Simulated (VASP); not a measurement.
# TaSiAs (P4/nmm) in VASP: single point with r2SCAN

Aim: the single point of TaSiAs with r2SCAN.

Program: VASP 6.6.1. These are calculated values, not measurements. Logs are shortened: lines on timing, memory, paths and dates and some standing lists are left out, and cuts for length are marked.

### Step 1. The cell of the first run

It takes space group P4/nmm (No. 129, tetragonal). The conventional cell has a = 3.538 Å, b = 3.538 Å, c = 7.944 Å, α = 90.00°, β = 90.00°, γ = 90.00°. Within 3.3 Å of Si (site symmetry -4m2) lie 4 Si at 2.50 Å and 4 Ta at 2.70 Å. As (site symmetry 4mm) has 5 Ta at 2.72 to 2.80 Å and 8 As at 3.04 to 3.54 Å and 4 Si at 3.57 Å within 3.6 Å. Ta (site symmetry 4mm) has 4 Si at 2.70 Å and 5 As at 2.72 to 2.80 Å and 4 Ta at 3.54 Å within 3.6 Å.

### Step 2. Single point, r2SCAN

POSCAR reads:

```
TaSiAs
1.0
    3.5378490000      0.0000000000      0.0000000000
    0.0000000000      3.5378490000      0.0000000000
    0.0000000000      0.0000000000      7.9442360000
Si As Ta
2 2 2
Direct
    0.0000000000      0.0000000000      0.0000000000
    0.5000000000      0.5000000000      0.0000000000
    0.5000000000      0.0000000000      0.6090000000
    0.0000000000      0.5000000000      0.3910000000
    0.5000000000      0.0000000000      0.2560000000
    0.0000000000      0.5000000000      0.7440000000
```

INCAR.step1 reads:

```
PREC = Accurate ; ENCUT = 520
ISMEAR = -1 ; SIGMA = 0.1
LREAL = False ; LASPH = True
NELM = 80 ; NBANDS = 29
GGA = PE ; ALGO = Normal
EDIFF = 1E-4 ; LWAVE = True
LCHARG = False
```

INCAR.step2 reads:

```
PREC = Accurate ; ENCUT = 520
EDIFF = 1E-6 ; ISMEAR = -1
SIGMA = 0.1 ; LREAL = False
LASPH = True ; NELM = 80
ALGO = Normal ; ISIF = 2
LWAVE = False ; LCHARG = False
METAGGA = R2SCAN ; LMIXTAU = True
NBANDS = 29 ; ISTART = 1
```

KPOINTS reads:

```
regular mesh
0
Gamma
  10 10 5
```

Potentials or basis: VASP PAW PBE potentials, release 64 (Si, As, Ta_pv).

Launch:

```bash
$ cat potpaw_PBE.64/Si/POTCAR potpaw_PBE.64/As/POTCAR potpaw_PBE.64/Ta_pv/POTCAR > POTCAR
$ cp INCAR.step1 INCAR
$ mpirun -np 1 vasp_std > vasp.out
$ cp INCAR.step2 INCAR
$ mpirun -np 1 vasp_std > vasp.out
```

OUTCAR:

```text
PREC = Accurate
   ENCUT = 520
   EDIFF = 1E-6
   ISMEAR = -1
   LREAL = False
   LASPH = True
   NELM = 80
   ISIF = 2
   METAGGA = R2SCAN
   ISTART = 1

 ion  position               nearest neighbor table
   1  0.000  0.000  0.000-   2 2.50   2 2.50   2 2.50   2 2.50   6 2.70   6 2.70   5 2.70   5 2.70

   2  0.500  0.500  0.000-   1 2.50   1 2.50   1 2.50   1 2.50   5 2.70   6 2.70   6 2.70   5 2.70

   3  0.500  0.000  0.609-   6 2.72   6 2.72   6 2.72   6 2.72   5 2.80
   4  0.000  0.500  0.391-   5 2.72   5 2.72   5 2.72   5 2.72   6 2.80
   5  0.500  0.000  0.256-   1 2.70   2 2.70   2 2.70   1 2.70   4 2.72   4 2.72   4 2.72   4 2.72
                             3 2.80
   6  0.000  0.500  0.744-   1 2.70   2 2.70   1 2.70   2 2.70   3 2.72   3 2.72   3 2.72   3 2.72
                             4 2.80

  LATTYP: Found a simple tetragonal cell.
 ALAT       =     3.5378490000
 C/A-ratio  =     2.2454988893

  Lattice vectors:

 A1 = (   3.5378490000,   0.0000000000,   0.0000000000)
 A2 = (   0.0000000000,   3.5378490000,   0.0000000000)
 A3 = (   0.0000000000,   0.0000000000,   7.9442360000)

Analysis of symmetry for initial positions (statically):
=====================================================================
 Subroutine PRICEL returns:
 Original cell was already a primitive cell.

 Routine SETGRP: Setting up the symmetry group for a
 simple tetragonal supercell.

 Subroutine GETGRP returns: Found 16 space group operations
 (whereof  8 operations were pure point group operations)
 out of a pool of 16 trial point group operations.

The static configuration has the point symmetry D_2d.
 The point group associated with its full space group is D_4h.

Analysis of symmetry for dynamics (positions and initial velocities):
=====================================================================
 Subroutine PRICEL returns:
 Original cell was already a primitive cell.

 Routine SETGRP: Setting up the symmetry group for a
 simple tetragonal supercell.

 Subroutine GETGRP returns: Found 16 space group operations
 (whereof  8 operations were pure point group operations)
 out of a pool of 16 trial point group operations.

The dynamic configuration has the point symmetry D_2d.
 The point group associated with its full space group is D_4h.

 Subroutine INISYM returns: Found 16 space group operations
 (whereof  8 operations are pure point group operations),
 and found     1 'primitive' translations

----------------------------------------------------------------------------------------

[... 99 lines left out ...]
   NELM   =     80;   NELMIN=  2; NELMDL=  0     # of ELM steps
   EDIFF  = 0.1E-05   stopping-criterion for ELM
   LREAL  =      F    real-space projection
   EDIFFG = 0.1E-04   stopping-criterion for IOM
   NSW    =      0    number of steps for IOM
   IBRION =     -1    ionic relax: 0-MD 1-quasi-New 2-CG
   NFREE  =      0    steps in history (QN), initial steepest desc. (CG)
   ISIF   =      2    stress and relaxation
   ISYM   =      2    0-nonsym 1-usesym 2-fastsym
   POTIM  = 0.5000    time-step for ionic-motion
   TEBEG  =    0.0;   TEEND  =   0.0 temperature during run
   PSTRESS=    0.0 pullay stress
   NELECT =      40.0000    total number of electrons
   NUPDOWN=      -1.0000    fix difference up-down
   EMIN   =  10.00;   EMAX   =-10.00  energy-range for DOS
   EFERMI =   0.00;   METHOD = LEGACY
   ISMEAR =    -1;   SIGMA  =   0.10  broadening in eV -4-tet -1-fermi 0-gaus
   EFERMI_NEDOS =   21; number of points for ismear=-14 and -15
   IALGO  =     38    algorithm
   IMIX   =      4    mixing-type and parameters
     AMIX     =   0.40;   BMIX     =  1.00
     AMIX_MAG =   1.60;   BMIX_MAG =  1.00
  volume/ion in A,a.u.               =      16.57       111.83
  Fermi-wavevector in a.u.,A,eV,Ry     =   1.208513  2.283758 19.871352  1.460503
  Thomas-Fermi vector in A             =   2.344118
   LORBIT       =      0    0 simple, 1 ext, 2 COOP (PROOUT), +10 PAW based schemes
   METAGGA = R2SCAN    functional components
   LHFCALC =     F    Hartree Fock is set to
   AEXX    =    0.0000 exact exchange contribution
   IVDW    =     0    specifies the selected vdW correction
   LEPSILON=     F    determine dielectric tensor
   LRPA    =     F    only Hartree local field effects (RPA)
 non-spin polarized calculation
  energy-cutoff  :      520.00
  volume of cell :       99.43
 maximum number of plane-waves:      2705
 NGX is ok and might be reduce to    28
   NGX = 13   NGY = 13   NGZ = 29

 number of electron      40.0000001 magnetization

 Free energy of the ion-electron system (eV)
  ---------------------------------------------------
  ext. energy  EPLUGINS =         0.00000000
  ---------------------------------------------------
  free energy    TOTEN  =      -147.34993189 eV

  energy without entropy =     -147.30251533  energy(sigma->0) =     -147.32622361

 E-fermi :   7.7444     XC(G=0): -12.3816

 val. band max:        7.7302736195   @ k =   0.1000   0.0000   0.2000
 cond. band min:       7.7539164855   @ k =   0.1000   0.1000   0.2000
 fundamental gap:      0.0236428661
 Fermi energy:         7.7443617356

 k-point     1 :       0.0000    0.0000    0.0000
  band No.  band energies     occupation
      1     -28.3508      2.00000
      2     -28.3508      2.00000
      3     -28.3504      2.00000
      4     -28.3486      2.00000
      5     -28.3486      2.00000
      6     -28.3293      2.00000
[... 757 lines left out ...]
     28      12.4571      0.00000
     29      12.4773      0.00000

 [... further k-points ...]
[... 5 lines left out ...]
  --------------------------------------------------------------------------------------
  -------------------------------------------------------------------------------------
  Total       -2.8292910     -2.8292910     -3.1565284      0.0000000      0.0000000      0.0000000
  in kB      -45.5887287    -45.5887287    -50.8615461      0.0000000      0.0000000      0.0000000
  external PRESSURE =     -47.3463345 kB  Pullay stress =       0.0000000 kB

 VOLUME and BASIS-vectors are now :
 -----------------------------------------------------------------------------
  energy-cutoff  :      520.00
  volume of cell :       99.43
      direct lattice vectors                 reciprocal lattice vectors
     3.537849000  0.000000000  0.000000000     0.282657626  0.000000000  0.000000000
     0.000000000  3.537849000  0.000000000     0.000000000  0.282657626  0.000000000
     0.000000000  0.000000000  7.944236000     0.000000000  0.000000000  0.125877429

 POSITION                                       TOTAL-FORCE (eV/Angst)
 -----------------------------------------------------------------------------------
      0.00000      0.00000      0.00000         0.000000      0.000000      0.000000
      1.76892      1.76892      0.00000         0.000000      0.000000      0.000000
      1.76892      0.00000      4.83804         0.000000      0.000000      0.256814
      0.00000      1.76892      3.10620         0.000000     -0.000000     -0.256814
      1.76892      0.00000      2.03372        -0.000000      0.000000     -0.197365
      0.00000      1.76892      5.91051         0.000000      0.000000      0.197365
 -----------------------------------------------------------------------------------
    total drift:                               -0.000000      0.000000      0.000000

  FREE ENERGIE OF THE ION-ELECTRON SYSTEM (eV)
  ---------------------------------------------------
  free  energy   TOTEN  =      -147.3499318927 eV

  energy  without entropy=     -147.3025153325  energy(sigma->0) =     -147.32622361
```

OUTCAR.step1:

```text
PREC = Accurate
   ENCUT = 520
   ISMEAR = -1
   LREAL = False
   LASPH = True
   NELM = 80
[... 1010 lines left out ...]
      0.00000      1.76892      3.10620         0.000000      0.000000     -0.163985
      1.76892      0.00000      2.03372         0.000000      0.000000     -0.281390
      0.00000      1.76892      5.91051        -0.000000      0.000000      0.281390
 -----------------------------------------------------------------------------------
    total drift:                               -0.000000      0.000000      0.000000

  FREE ENERGIE OF THE ION-ELECTRON SYSTEM (eV)
  ---------------------------------------------------
  free  energy   TOTEN  =       -46.8726282084 eV

  energy  without entropy=      -46.8219788111  energy(sigma->0) =      -46.84730351
```

OSZICAR.step1:

```text
N       E                     dE             d eps       ncg     rms          rms(c)
DAV:   1     0.261817221867E+03    0.26182E+03   -0.19785E+04  3654   0.128E+03
DAV:   2    -0.363935301864E+02   -0.29821E+03   -0.29036E+03  4247   0.325E+02
DAV:   3    -0.488233166498E+02   -0.12430E+02   -0.12225E+02  4744   0.585E+01
DAV:   4    -0.490064387782E+02   -0.18312E+00   -0.18230E+00  4611   0.693E+00
DAV:   5    -0.490088134617E+02   -0.23747E-02   -0.23737E-02  4670   0.800E-01    0.216E+01
DAV:   6    -0.469828140400E+02    0.20260E+01   -0.96963E+00  4487   0.145E+01    0.911E+00
DAV:   7    -0.468971610127E+02    0.85653E-01   -0.58527E-01  4365   0.347E+00    0.436E+00
DAV:   8    -0.468727300537E+02    0.24431E-01   -0.55487E-02  4565   0.145E+00    0.432E-01
DAV:   9    -0.468725582539E+02    0.17180E-03   -0.35959E-03  4782   0.285E-01    0.251E-01
DAV:  10    -0.468726282084E+02   -0.69955E-04   -0.54868E-04  4428   0.160E-01
   1 F= -.46872628E+02 E0= -.46847304E+02  d E =-.506494E-01
```

Run time: 8.7 min. Hardware: 1 thread of Intel Xeon Platinum 8375C at 2.90GHz (Ice Lake), shared host; peak memory 0.33 GiB.

What came out:

| Item | Value |
| --- | --- |
| Free energy | -147.3499 eV |
| Pressure | -4.7 GPa |
| Largest force | 0.257 eV/Å |
| Band gap on the k mesh | zero (bands 20 and 21 overlap by 0.43 eV) |

Forces in eV/Å, atoms in the order of the input:
```
Si   0.000  0.000  0.000
Si   0.000  0.000  0.000
As   0.000  0.000  0.257
As   0.000  0.000 -0.257
Ta   0.000  0.000 -0.197
Ta   0.000  0.000  0.197
```

Levels at points of the mesh, in eV from the Fermi level:
```
           k point  band 17  band 18  band 19  band 20  band 21  band 22  band 23  band 24
(0.00, 0.00, 0.00)    -2.42    -0.80    -0.46    -0.46     0.25     1.13     1.37     1.48
(0.50, 0.00, 0.00)    -2.33    -2.33    -1.36    -1.36     1.41     1.41     2.87     2.87
(0.50, 0.50, 0.00)    -3.02    -3.02    -2.71    -2.71     2.95     2.95     3.14     3.14
```

Caveat: the cell stands under tension; the PAW data sets were made with another functional, which shifts forces and pressure a little; spin-orbit coupling is left out, which moves the levels of the heavy elements.

The gap in the log of VASP goes by the Fermi energy; the results here count the filled bands.